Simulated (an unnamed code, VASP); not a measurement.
**Cross-check of MoSe2 between VASP and the unnamed code**

One calculation is typed for both programs; each brings its own data sets. How far apart do they land? The structure shown is the start of the unnamed-code relaxation below; VASP solves that cell, so the two are compared at the walk's first step.

Main program and level: unnamed code; plane waves, with VASP 6.6.1 beside it; LDA.

### Step 1. The starting structure

Symmetry: P6_3/mmc, No. 194, hexagonal system. Conventional cell: a = 3.277 Å, b = 3.277 Å, c = 13.020 Å, α = 90.00°, β = 90.00°, γ = 120.00°. Se has 3 Mo at 2.52 Å nearest. Nearest to Mo lie 6 Se at 2.52 Å. Farther neighbours and most contacts between anions are not listed.

### Step 2. The unnamed code: relaxation, LDA

The unnamed code runs on its PAW soft_1 files.

The two programs are compared at the cell with which this relaxation starts, whose forces are those of its first step.

File input.yaml:

```yaml
crystal:
  lattice:
    - [3.2769758506, 0.0, 0.0]
    - [-1.6384879253, 2.8379443342, 0.0]
    - [0.0, 0.0, 13.0198216969]
  atoms:
    - { symbol: Se, position: [0.3333333333, 0.6666666667, 0.6219759503] }
    - { symbol: Se, position: [0.6666666667, 0.3333333333, 0.1219759503] }
    - { symbol: Se, position: [0.3333333333, 0.6666666667, 0.8780240497] }
    - { symbol: Se, position: [0.6666666667, 0.3333333333, 0.3780240497] }
    - { symbol: Mo, position: [0.3333333333, 0.6666666667, 0.25] }
    - { symbol: Mo, position: [0.6666666667, 0.3333333333, 0.75] }
kpoints:
  mp_grid: { grid: [12, 12, 3] }
hamiltonian:
  xc: lda
  pseudopotentials: { kind: paw, paw: { folder: soft_1 }, xc_functional: pbe }
scf:
  occupations: { method: gaussian, width: 0.02 }
output:
  forces: true
  stress: true
  eigenvalues: true
relax:
  adjacent_minimum: "off"
  f_tol: 0.001
  max_steps: 60
  cell: { stress_tol: 0.01, fix: [volume] }
```

Started as:

```console
> dft run input.yaml --threads 8 --pin off --max-ram 16384MiB --backend cpu --events-out ev --progress --plain --runs-dir out
```

Numbers of over 12 decimals in the logs are rounded to 6 here.

The log of the run:

```text
Engine: dft, aarch64-unknown-linux-gnu
Pseudopotentials: kind: paw
Pseudopotential: Se, paw, valence charge 16, recommended cutoff 420 eV (normal), soft_1/Se.paw
Pseudopotential: Mo, paw, valence charge 14, recommended cutoff 420 eV (normal), soft_1/Mo.paw
Functional definition: SPW92
  exchange = slater_x
  correlation = pw_c
Crystal: 6 atoms, lattice volume = 121.083 Å³
Basis set: ecut = 420 eV, 2419 PW (Γ)
Bands: 56, of which v1, the nominal top of the filled ones, is band 46 counted from 1 (45 counted from 0)
Symmetry: 24 space group operations
Space group: P63/mmc (ITA 194), of the structure as read, at distance tolerance 4.9e-5 Å
k-points: 38 of 432
Non-local potential: Se, projectors of the file, l = 0: 2, l = 1: 2, l = 2: 3, l = 3: 1
Non-local potential: Mo, projectors of the file, l = 0: 3, l = 1: 2, l = 2: 2, l = 3: 1
PAW form: soft (Blöchl's): semilocal exchange-correlation on the pseudo side does not see the compensation charge
PAW frozen core: Se, regenerated for the run's functional, and the local potential with it (the file was generated under x = pbe(κ = 0.804, μ = 0.219515), c = pbe(β = 0.066725))
PAW frozen core: Mo, regenerated for the run's functional, and the local potential with it (the file was generated under x = pbe(κ = 0.804, μ = 0.219515), c = pbe(β = 0.066725))
PAW one-centre angular grid: Se, 590 points (default); XC on 64 Gauss nodes
PAW one-centre angular grid: Mo, 590 points (default); XC on 64 Gauss nodes
Initial density: superposition of atomic densities (chi_scale 0.1, normalization cell, long waves kept (reshape's long-wave potential 0.09 eV rms))
Initial wavefunctions: pseudopotential atomic-orbital guess
Functional: x = slater, c = lda
SCF iter   1: F=—  HF=-31224.781222 eV  |F-HF|=—  |Δ(HF+E_count)|=         —  Δρ=4.30e-2  dr2=5.62e0  ethr=3.10e-3  ⟨swp⟩=6.5  Hψ=7610  notcnv=0
preconditioner: auto → Resta (q_TF=auto, 2.606 Å⁻¹)  ε∞=6.3  [insulator: Δε(μ)=0.794 eV  Ē_g=8.766 eV  σ=0.020 eV  W_gap=1.00  n_scr=40 (ndim 8)  ℏωp=20.2 eV  f_vac=0.022  D(μ)=0.00/eV (n_scr^D=0)  ε∞_Penn≈6.3]
SCF iter   2: F=—  HF=-31223.654763 eV  |F-HF|=—  |Δ(HF+E_count)|=    1.13e0  Δρ=2.59e-2  dr2=1.49e0  ethr=3.10e-3  ⟨swp⟩=2.0  Hψ=3021  notcnv=0  defer=78
SCF iter   3: F=—  HF=-31223.234254 eV  |F-HF|=—  |Δ(HF+E_count)|=   4.21e-1  Δρ=1.11e-2  dr2=4.44e-1  ethr=1.62e-3  ⟨swp⟩=2.7  Hψ=2955  notcnv=0  defer=79
SCF iter   4: F=—  HF=-31223.177007 eV  |F-HF|=—  |Δ(HF+E_count)|=   5.72e-2  Δρ=3.27e-3  dr2=1.72e-2  ethr=4.83e-4  ⟨swp⟩=2.1  Hψ=2713  notcnv=0  defer=76
SCF iter   5: F=—  HF=-31223.173831 eV  |F-HF|=—  |Δ(HF+E_count)|=   3.18e-3  Δρ=7.22e-4  dr2=1.72e-3  ethr=1.87e-5  ⟨swp⟩=2.1  Hψ=3259  notcnv=0  defer=76
SCF iter   6: F=—  HF=-31223.173761 eV  |F-HF|=—  |Δ(HF+E_count)|=   7.03e-5  Δρ=1.99e-4  dr2=6.99e-5  ethr=1.87e-6  ⟨swp⟩=2.0  Hψ=2638  notcnv=0  defer=76
SCF iter   7: F=—  HF=-31223.173766 eV  |F-HF|=—  |Δ(HF+E_count)|=   5.39e-6  Δρ=5.93e-5  dr2=3.80e-6  ethr=7.60e-8  ⟨swp⟩=2.2  Hψ=2838  notcnv=0  defer=76
SCF iter   8: F=—  HF=-31223.173768 eV  |F-HF|=—  |Δ(HF+E_count)|=   1.53e-6  Δρ=1.33e-5  dr2=1.54e-7  ethr=4.13e-9  ⟨swp⟩=2.0  Hψ=2781  notcnv=0  defer=76
SCF iter   9: F=-31223.173768 eV  HF=-31223.173768 eV  |F-HF|=2.80e-9  |Δ(HF+E_count)|=   1.01e-7  Δρ=3.88e-6  dr2=1.12e-8  ethr=1.09e-10  ⟨swp⟩=11.3  Hψ=8297  notcnv=0
SCF 1 converged in 9 iterations: F = -31223.173768 eV  dr2 = 1.12e-8
  greatest PAW one-centre occupation: 1.000 electrons in one spin orbital (limit 2), on the Se atom at site 3 (counted from 0), in its partial waves of l = 2
relax step   1: F+E_penalty+E_count = -31223.17376803 eV  Δ(F+E_penalty+E_count) = +0.000e0 eV  max|allowed force component| = 2.981e-1 eV/Å  Δτ_max = 0.0000 Å  P = -3.266 GPa  Ω = 121.083 Å³  fix = [volume]  reactions: volume -3.266 GPa  (9 SCF iters, dr2 threshold 1.00e-7 eV, accepted)
[...]
relax step   4: F+E_penalty+E_count = -31223.18877063 eV  Δ(F+E_penalty+E_count) = -3.167e-4 eV  max|allowed force component| = 2.893e-4 eV/Å  Δτ_max = 0.0016 Å  P = -1.269 GPa  Ω = 121.083 Å³  energy of the carried Pulay correction = -2.832e-18 eV  fix = [volume]  reactions: volume -1.269 GPa  (5 SCF iters, dr2 threshold 2.29e-7 eV, accepted)
[...]
relax step   5: F+E_penalty+E_count = -31223.18881535 eV  Δ(F+E_penalty+E_count) = -4.472e-5 eV  max|allowed force component| = 4.604e-4 eV/Å  Δτ_max = 0.0009 Å  P = -1.212 GPa  Ω = 121.083 Å³  energy of the carried Pulay correction = -1.416e-17 eV  fix = [volume]  reactions: volume -1.212 GPa  (5 SCF iters, dr2 threshold 1.67e-8 eV, accepted)
[...]
relax step   6: F+E_penalty+E_count = -31223.18881398 eV  Δ(F+E_penalty+E_count) = +1.371e-6 eV  max|allowed force component| = 4.961e-4 eV/Å  Δτ_max = 0.0000 Å  P = -1.212 GPa  Ω = 121.083 Å³  fix = [volume]  reactions: volume -1.212 GPa  stress off target by 3.28e-3 GPa on what of the cell is left free  SCF on the basis re-selected at this cell (its energy is not comparable with the rows above)  (7 SCF iters)
basis re-selected at this cell: Δ(F+E_penalty+E_count) = +1.371e-6 eV, ΔP = +0.001 GPa vs the last step (what re-selecting the basis moved, of the pressure what is left beyond the Pulay correction that the steps carried, after the strain that the cell walked since its last selection, with what the two solves' SCF thresholds leave and, on support functions, any second-order correction that the steps lacked; it is no m [...]
SCF converged after 7 iterations
Free energy (F): -31223.188814 eV
Harris-Foulkes:  -31223.188814 eV  (|F-HF|=3.64e-12)
Internal energy: -31223.188814 eV  (E = F + TS)
E sigma→0 (E₀):  -31223.188814 eV
Fermi energy:    12.157447 eV
--- Per-component energies (eV) ---
  E_band       = -1694.387702
  E_kinetic    = 1294.835821
  E_local      = -13050.308898  (includes V_loc(G=0)·N_el)
  E_nonlocal   = -1093.377990
  E_hartree    = 6531.576621
  E_xc         = -692.231244
  E_vxc        = -804.536067  (∫ρ·V_xc dr)
  E_paw        = -14383.446717  (= ΣΔE_a)
  E_vpaw       = -1104.152352  (= ΣTr[D̂ρ^β])
  E_aug_tail   = -0.001432  (compensation charges beyond the density's cutoff)
  E_ewald      = -9840.050046
  E_core_change = 9.815071  (= ΣΔE_core)
  E_smearing   = -0.000000  (= −TS)
  E_closure    = 0.000000  (closes the sum)
  Σ components = -31223.188814   (vs F -31223.188814, Δ=0.00e0)
--- Forces (eV/Å), atoms counted from 1 ---
  atom   1  Se     0.00000000     0.00000000     0.00049614
  atom   2  Se    -0.00000000    -0.00000000     0.00049614
  atom   3  Se     0.00000000     0.00000000    -0.00049614
  atom   4  Se     0.00000000    -0.00000000    -0.00049614
  atom   5  Mo     0.00000000     0.00000000    -0.00000000
  atom   6  Mo     0.00000000    -0.00000000     0.00000000
  max |Σ_I F_I| component: 1.85e-17 eV/Å
--- Stress (GPa, compression-positive) ---
       -1.213291       0.000000      -0.000000
        0.000000      -1.213291       0.000000
       -0.000000       0.000000      -1.208365
  P = ⅓ Tr σ = -1.2116 GPa (-12.116 kbar)
--- Band table (eV; the first three rows and the last of 38) ---
  k-point 0: bands = [... 42 lower, 10.2551, 10.6083, 10.7766, 11.6988, 14.3495, 14.3495, 14.4012, 14.4012, ... 6 higher]
  k-point 1: bands = [... 42 lower, 10.2466, 10.2466, 11.3044, 11.6106, 14.3567, 14.3567, 14.3800, 14.3800, ... 6 higher]
  k-point 2: bands = [... 42 lower, 10.2587, 10.6341, 11.0358, 11.5595, 14.0986, 14.1212, 14.1824, 14.3052, ... 6 higher]
  k-point 37: bands = [... 42 lower, 9.2296, 9.2296, 11.3077, 11.3964, 12.9592, 12.9592, 13.6784, 14.1473, ... 6 higher]
--- Relaxed structure (5 steps of the walk, 5 accepted, 1 SCFs on fresh bases) ---
  F+E_penalty+E_count = -31223.18881398 eV   max|allowed force component| = 4.961e-4 eV/Å   (the final SCF, on the basis selected at the relaxed cell)
  cell:  # Å, volume = 121.0827 Å³
    - [3.261244, 0, 0.0]
    - [-1.630622, 2.824320, 0.0]
    - [0.0, 0.0, 13.145735]
  atoms:
    - { symbol: Se, position: [0.333333, 0.666667, 0.624094] }
    - { symbol: Se, position: [0.666667, 0.333333, 0.124094] }
    - { symbol: Se, position: [0.333333, 0.666667, 0.875906] }
    - { symbol: Se, position: [0.666667, 0.333333, 0.375906] }
    - { symbol: Mo, position: [0.333333, 0.666667, 0.250000] }
    - { symbol: Mo, position: [0.666667, 0.333333, 0.750000] }
```

It took 11 s on 8 threads of Arm Neoverse V1, shared host; peak memory 0.73 GiB.

### Step 3. VASP: single point, LDA, start cell, pair 1

The same cell, functional (in two slightly different forms), mesh and smearing now go to VASP, with its own data sets.

Lines of VASP's logs that name or quote its potential files are left out.

File INCAR:

```
SYSTEM = MoSe2
PREC = Accurate
ENCUT = 400
EDIFF = 1E-06
NELM = 120
ISMEAR = 0
SIGMA = 0.02
LREAL = .FALSE.
ALGO = Normal
GGA = CA
NBANDS = 32
LASPH = .TRUE.
LORBIT = 11
LWAVE = .FALSE.
LCHARG = .FALSE.
ISIF = 2
GGA_COMPAT = .FALSE.
EFERMI = MIDGAP
KPAR = 2
```

File POSCAR:

```
MoSe2
1.0
    3.2769760000      0.0000000000      0.0000000000
   -1.6384880000      2.8379440000      0.0000000000
    0.0000000000      0.0000000000     13.0198220000
Se Mo
4 2
Direct
    0.3333333921      0.6666667841      0.6219759379
    0.6666666079      0.3333332159      0.1219759379
    0.3333333921      0.6666667841      0.8780240621
    0.6666666079      0.3333332159      0.3780240621
    0.3333333921      0.6666667841      0.2499999616
    0.6666666079      0.3333332159      0.7499999616
```

File KPOINTS:

```
Automatic mesh
0
Gamma
12 12 3
0 0 0
```

Potentials, in the order of the species: Se and Mo_sv (LDA family, release 64).

Started as:

```console
> mpirun -np 2 vasp_std
```

The log of the run:

```text
[banner, memory and clock lines left out]
running    2 mpi-ranks, on    1 nodes
 distrk:  each k-point on    1 cores,    2 groups
 distr:  one band on    1 cores,    1 groups

 POSCAR found type information on POSCAR SeMo
 POSCAR found :  2 types and       6 ions
 LDA part: xc-table for (Slater(with rela. corr.)+CA(PZ))
 , standard interpolation
 POSCAR, INCAR and KPOINTS ok, starting setup
 FFT: planning ... GRIDC
 FFT: planning ... GRID_SOFT
 FFT: planning ... GRID
 WAVECAR not read
 entering main loop
       N       E                     dE             d eps       ncg     rms          rms(c)
DAV:   1     0.384014358359E+03    0.38401E+03   -0.25313E+04  2800   0.124E+03
DAV:   2    -0.246420433277E+02   -0.40866E+03   -0.39831E+03  3016   0.351E+02
DAV:   3    -0.468699820039E+02   -0.22228E+02   -0.22042E+02  3016   0.696E+01
DAV:   4    -0.473255916083E+02   -0.45561E+00   -0.45396E+00  2944   0.966E+00
DAV:   5    -0.473348736900E+02   -0.92821E-02   -0.92773E-02  3072   0.120E+00    0.262E+01
DAV:   6    -0.459881202551E+02    0.13468E+01   -0.13866E+01  2752   0.212E+01    0.730E+00
DAV:   7    -0.455929394707E+02    0.39518E+00   -0.84666E+00  2712   0.148E+01    0.695E+00
DAV:   8    -0.452450870089E+02    0.34785E+00   -0.12685E+00  2928   0.634E+00    0.168E+00
DAV:   9    -0.452459321272E+02   -0.84512E-03   -0.11825E-01  3120   0.163E+00    0.815E-01
DAV:  10    -0.452410713662E+02    0.48608E-02   -0.24047E-02  3040   0.957E-01    0.103E-01
DAV:  11    -0.452411456756E+02   -0.74309E-04   -0.96163E-04  3232   0.165E-01    0.433E-02
DAV:  12    -0.452411327233E+02    0.12952E-04   -0.63211E-05  2992   0.430E-02    0.246E-02
DAV:  13    -0.452411301503E+02    0.25730E-05   -0.51891E-05  3160   0.394E-02    0.148E-02
DAV:  14    -0.452411293393E+02    0.81092E-06   -0.56989E-06  2760   0.145E-02
   1 F= -.45241129E+02 E0= -.45241129E+02  d E =0.000000E+00
```

OUTCAR, selected parts (step 3):

```text
ion  position               nearest neighbor table
   1  0.333  0.667  0.622-   6 2.52   6 2.52   6 2.52
   2  0.667  0.333  0.122-   5 2.52   5 2.52   5 2.52
   3  0.333  0.667  0.878-   6 2.52   6 2.52   6 2.52
   4  0.667  0.333  0.378-   5 2.52   5 2.52   5 2.52
   5  0.333  0.667  0.250-   2 2.52   4 2.52   2 2.52   2 2.52   4 2.52   4 2.52
   6  0.667  0.333  0.750-   1 2.52   3 2.52   1 2.52   1 2.52   3 2.52   3 2.52

  LATTYP: Found a hexagonal cell.
 ALAT       =     3.2769760000
 C/A-ratio  =     3.9731209505

 Subroutine GETGRP returns: Found 24 space group operations
 (whereof 12 operations were pure point group operations)

The static configuration has the point symmetry D_3d.
 The point group associated with its full space group is D_6h.

 Found     38 irreducible k-points:

   k-points           NKPTS =     38   k-points in BZ     NKDIM =     38   number of bands    NBANDS=     32

   dimension x,y,z NGX =    24 NGY =   24 NGZ =   90
   dimension x,y,z NGXF=    48 NGYF=   48 NGZF=  180

   ENCUT  =  400.0 eV  29.40 Ry    5.42 a.u.   5.34  5.34 21.23*2*pi/ulx,y,z

   NELECT =      52.0000    total number of electrons

 k-points in reciprocal lattice and weights: Automatic mesh
   0.00000000  0.00000000  0.00000000       0.002
   0.08333333 -0.00000000  0.00000000       0.014
   0.16666667  0.00000000  0.00000000       0.014
   0.25000000 -0.00000000  0.00000000       0.014
   0.33333333  0.00000000  0.00000000       0.014
   0.41666667  0.00000000  0.00000000       0.014
   0.50000000 -0.00000000  0.00000000       0.007
   0.08333333  0.08333333  0.00000000       0.014
   0.16666667  0.08333333  0.00000000       0.028
[...]
0.33333333  0.25000000  0.33333333       0.056
   0.33333333  0.33333333  0.33333333       0.009

 average (electrostatic) potential at core
       1 -58.1121       2 -58.1121       3 -58.1121       4 -58.1121       5 -75.4824
       6 -75.4824

 E-fermi :   6.7991

 k-point     1 :       0.0000    0.0000    0.0000
  band No.  band energies     occupation
    ...
     22       4.9224      2.00000
     23       4.9224      2.00000
     24       5.2559      2.00000
     25       5.5527      2.00000
     26       6.3790      2.00000
     27       8.9292      0.00000
     28       8.9293      0.00000
     29       8.9923      0.00000
     30       8.9923      0.00000
     31       9.1151      0.00000
    ...

 k-point     2 :       0.0833   -0.0000    0.0000
  band No.  band energies     occupation
    ...
     22       4.7642      2.00000
     23       4.9210      2.00000
     24       5.2824      2.00000
     25       5.7611      2.00000
     26       6.2275      2.00000
     27       8.6943      0.00000
     28       8.7148      0.00000
     29       8.7723      0.00000
     30       8.8870      0.00000
     31       8.9504      0.00000
    ...

 k-point     3 :       0.1667    0.0000    0.0000
  band No.  band energies     occupation
    ...
     22       4.3879      2.00000
     23       4.7626      2.00000
     24       5.2935      2.00000
     25       5.6162      2.00000
     26       5.7673      2.00000
     27       7.9643      0.00000
     28       8.3255      0.00000
     29       8.5392      0.00000
     30       8.5814      0.00000
     31       8.6972      0.00000
    ...

  Total       -2.1573629     -2.1573622     -2.3646364      0.0000000     -0.0000000      0.0000000
  in kB      -28.5464202    -28.5464109    -31.2890822      0.0000000     -0.0000000      0.0000000
  external PRESSURE =     -29.4606378 kB  Pullay stress =       0.0000000 kB

  energy-cutoff  :      400.00
  volume of cell :      121.08
      direct lattice vectors                 reciprocal lattice vectors
     3.276976000  0.000000000  0.000000000     0.305159391  0.176183885  0.000000000
    -1.638488000  2.837944000  0.000000000     0.000000000  0.352367770  0.000000000
     0.000000000  0.000000000 13.019822000     0.000000000  0.000000000  0.076805966

 POSITION                                       TOTAL-FORCE (eV/Angst)
 -----------------------------------------------------------------------------------
      0.00000      1.89196      8.09802        -0.000000     -0.000000      0.223253
      1.63849      0.94598      1.58810        -0.000000     -0.000000      0.223253
      0.00000      1.89196     11.43172         0.000000      0.000000     -0.223253
      1.63849      0.94598      4.92181         0.000000      0.000000     -0.223253
      0.00000      1.89196      3.25496        -0.000000     -0.000000      0.000000
      1.63849      0.94598      9.76487         0.000000      0.000000      0.000000
 -----------------------------------------------------------------------------------
    total drift:                                0.000000      0.000126      0.001065

  FREE ENERGIE OF THE ION-ELECTRON SYSTEM (eV)
  ---------------------------------------------------
  free  energy   TOTEN  =       -45.2411293393 eV

  energy  without entropy=      -45.2411293393  energy(sigma->0) =      -45.24112934

 total charge
# of ion       s       p       d       tot
------------------------------------------
    1        1.483   2.329   0.066   3.877
    2        1.483   2.329   0.066   3.877
    3        1.483   2.329   0.066   3.877
    4        1.483   2.329   0.066   3.877
    5        2.279   6.190   3.979  12.449
    6        2.279   6.190   3.979  12.449
--------------------------------------------------
tot         10.490  21.697   8.220  40.407

[... 3 further parts left out ...]
```

The run ends at a pressure of -2.95 GPa, with forces up to 0.22 eV/Å.

### Step 4. Comparison

Known differences besides the potentials themselves: the two LDA forms differ slightly; the data sets hold 92 valence electrons in the unnamed code (on its PAW soft_1 files) and 52 in VASP; the cutoff is 420 eV in the unnamed code and 400 eV in VASP; VASP's log shows a relativistic correction to its local exchange, the unnamed code's none. Total energies have different zeros and are not compared.

Forces (eV/Å; atoms numbered as in POSCAR):

```csv
atom,"unnamed code x, y, z","VASP x, y, z"
Se1,"0.000, 0.000, 0.298","0.000, 0.000, 0.223"
Se2,"0.000, 0.000, 0.298","0.000, 0.000, 0.223"
Se3,"0.000, 0.000, -0.298","0.000, 0.000, -0.223"
Se4,"0.000, 0.000, -0.298","0.000, 0.000, -0.223"
Mo5,"0.000, 0.000, 0.000","0.000, 0.000, 0.000"
Mo6,"0.000, 0.000, 0.000","0.000, 0.000, 0.000"
```

The forces differ by 35 meV/Å r.m.s., which is 33.5 % of the r.m.s. force of 0.105 eV/Å (both taken over all components).

### Step 5. The unnamed code: relaxation, LDA

The two programs are compared at the cell with which this relaxation starts, whose forces are those of its first step. The cell compared in this pair holds 123.41 Å³, against 121.08 Å³ for the pair before.

The structure compared here is the start of the unnamed-code relaxation; VASP solves that cell, so the two are compared at the walk's first step.

input.yaml, the sections that differ from step 2:

```yaml
crystal:
  lattice:
    - [3.2820170485, 0.0, 0.0]
    - [-1.6410085243, 2.8423101397, 0.0]
    - [0.0, 0.0, 13.2294679689]
  atoms:
    - { symbol: Se, position: [0.3333333333, 0.6666666667, 0.6240936256] }
    - { symbol: Se, position: [0.6666666667, 0.3333333333, 0.1240936256] }
    - { symbol: Se, position: [0.3333333333, 0.6666666667, 0.8759063744] }
    - { symbol: Se, position: [0.6666666667, 0.3333333333, 0.3759063744] }
    - { symbol: Mo, position: [0.3333333333, 0.6666666667, 0.25] }
    - { symbol: Mo, position: [0.6666666667, 0.3333333333, 0.75] }
# kpoints, hamiltonian, scf, output, relax: as in step 2
```

Started as:

```console
> dft run input.yaml --threads 8 --pin off --max-ram 16384MiB --backend cpu --events-out ev --progress --plain --runs-dir out
```

The log of the run:

```text
[...]
Crystal: 6 atoms, lattice volume = 123.411 Å³
Basis set: ecut = 420 eV, 2457 PW (Γ)
Bands: 56, of which v1, the nominal top of the filled ones, is band 46 counted from 1 (45 counted from 0)
Symmetry: 24 space group operations
[...]
k-points: 38 of 432
[...]
cell:  # Å, volume = 123.4112 Å³
    - [3.264505, 2.8713457284570958e-11, 0]
    - [-1.632252, 2.827144, 0]
    - [0, 0, 13.371787]
  atoms:
    - { symbol: Se, position: [0.333333, 0.666667, 0.626279] }
    - { symbol: Se, position: [0.666667, 0.333333, 0.126279] }
    - { symbol: Se, position: [0.333333, 0.666667, 0.873721] }
    - { symbol: Se, position: [0.666667, 0.333333, 0.373721] }
    - { symbol: Mo, position: [0.333333, 0.666667, 0.25] }
    - { symbol: Mo, position: [0.666667, 0.333333, 0.750000] }
[key lines of the parts left out:]
SCF converged after 7 iterations
Free energy (F): -31223.169034 eV
Fermi energy:    11.820176 eV
P = ⅓ Tr σ = -1.4904 GPa (-14.904 kbar)
```

Wall time 12 s (8 threads of Arm Neoverse V1, shared host); peak memory 0.74 GiB.

[end of part 1 of 2]

[Lines on the potential files, build, host, timing and source positions are cut from VASP's logs without a mark.]

[Logs are printed without paths, hosts, clocks, repeated set-up lines and the standing remarks that a program may print on its own settings, such as how far it seeks lower states.]

[Hosts, paths, dates, database ids (printed as entryN), source tags and the programs' standing remarks are cut or masked in the printed files.]

[VASP runs that did not converge can be left out without a line of their own.]
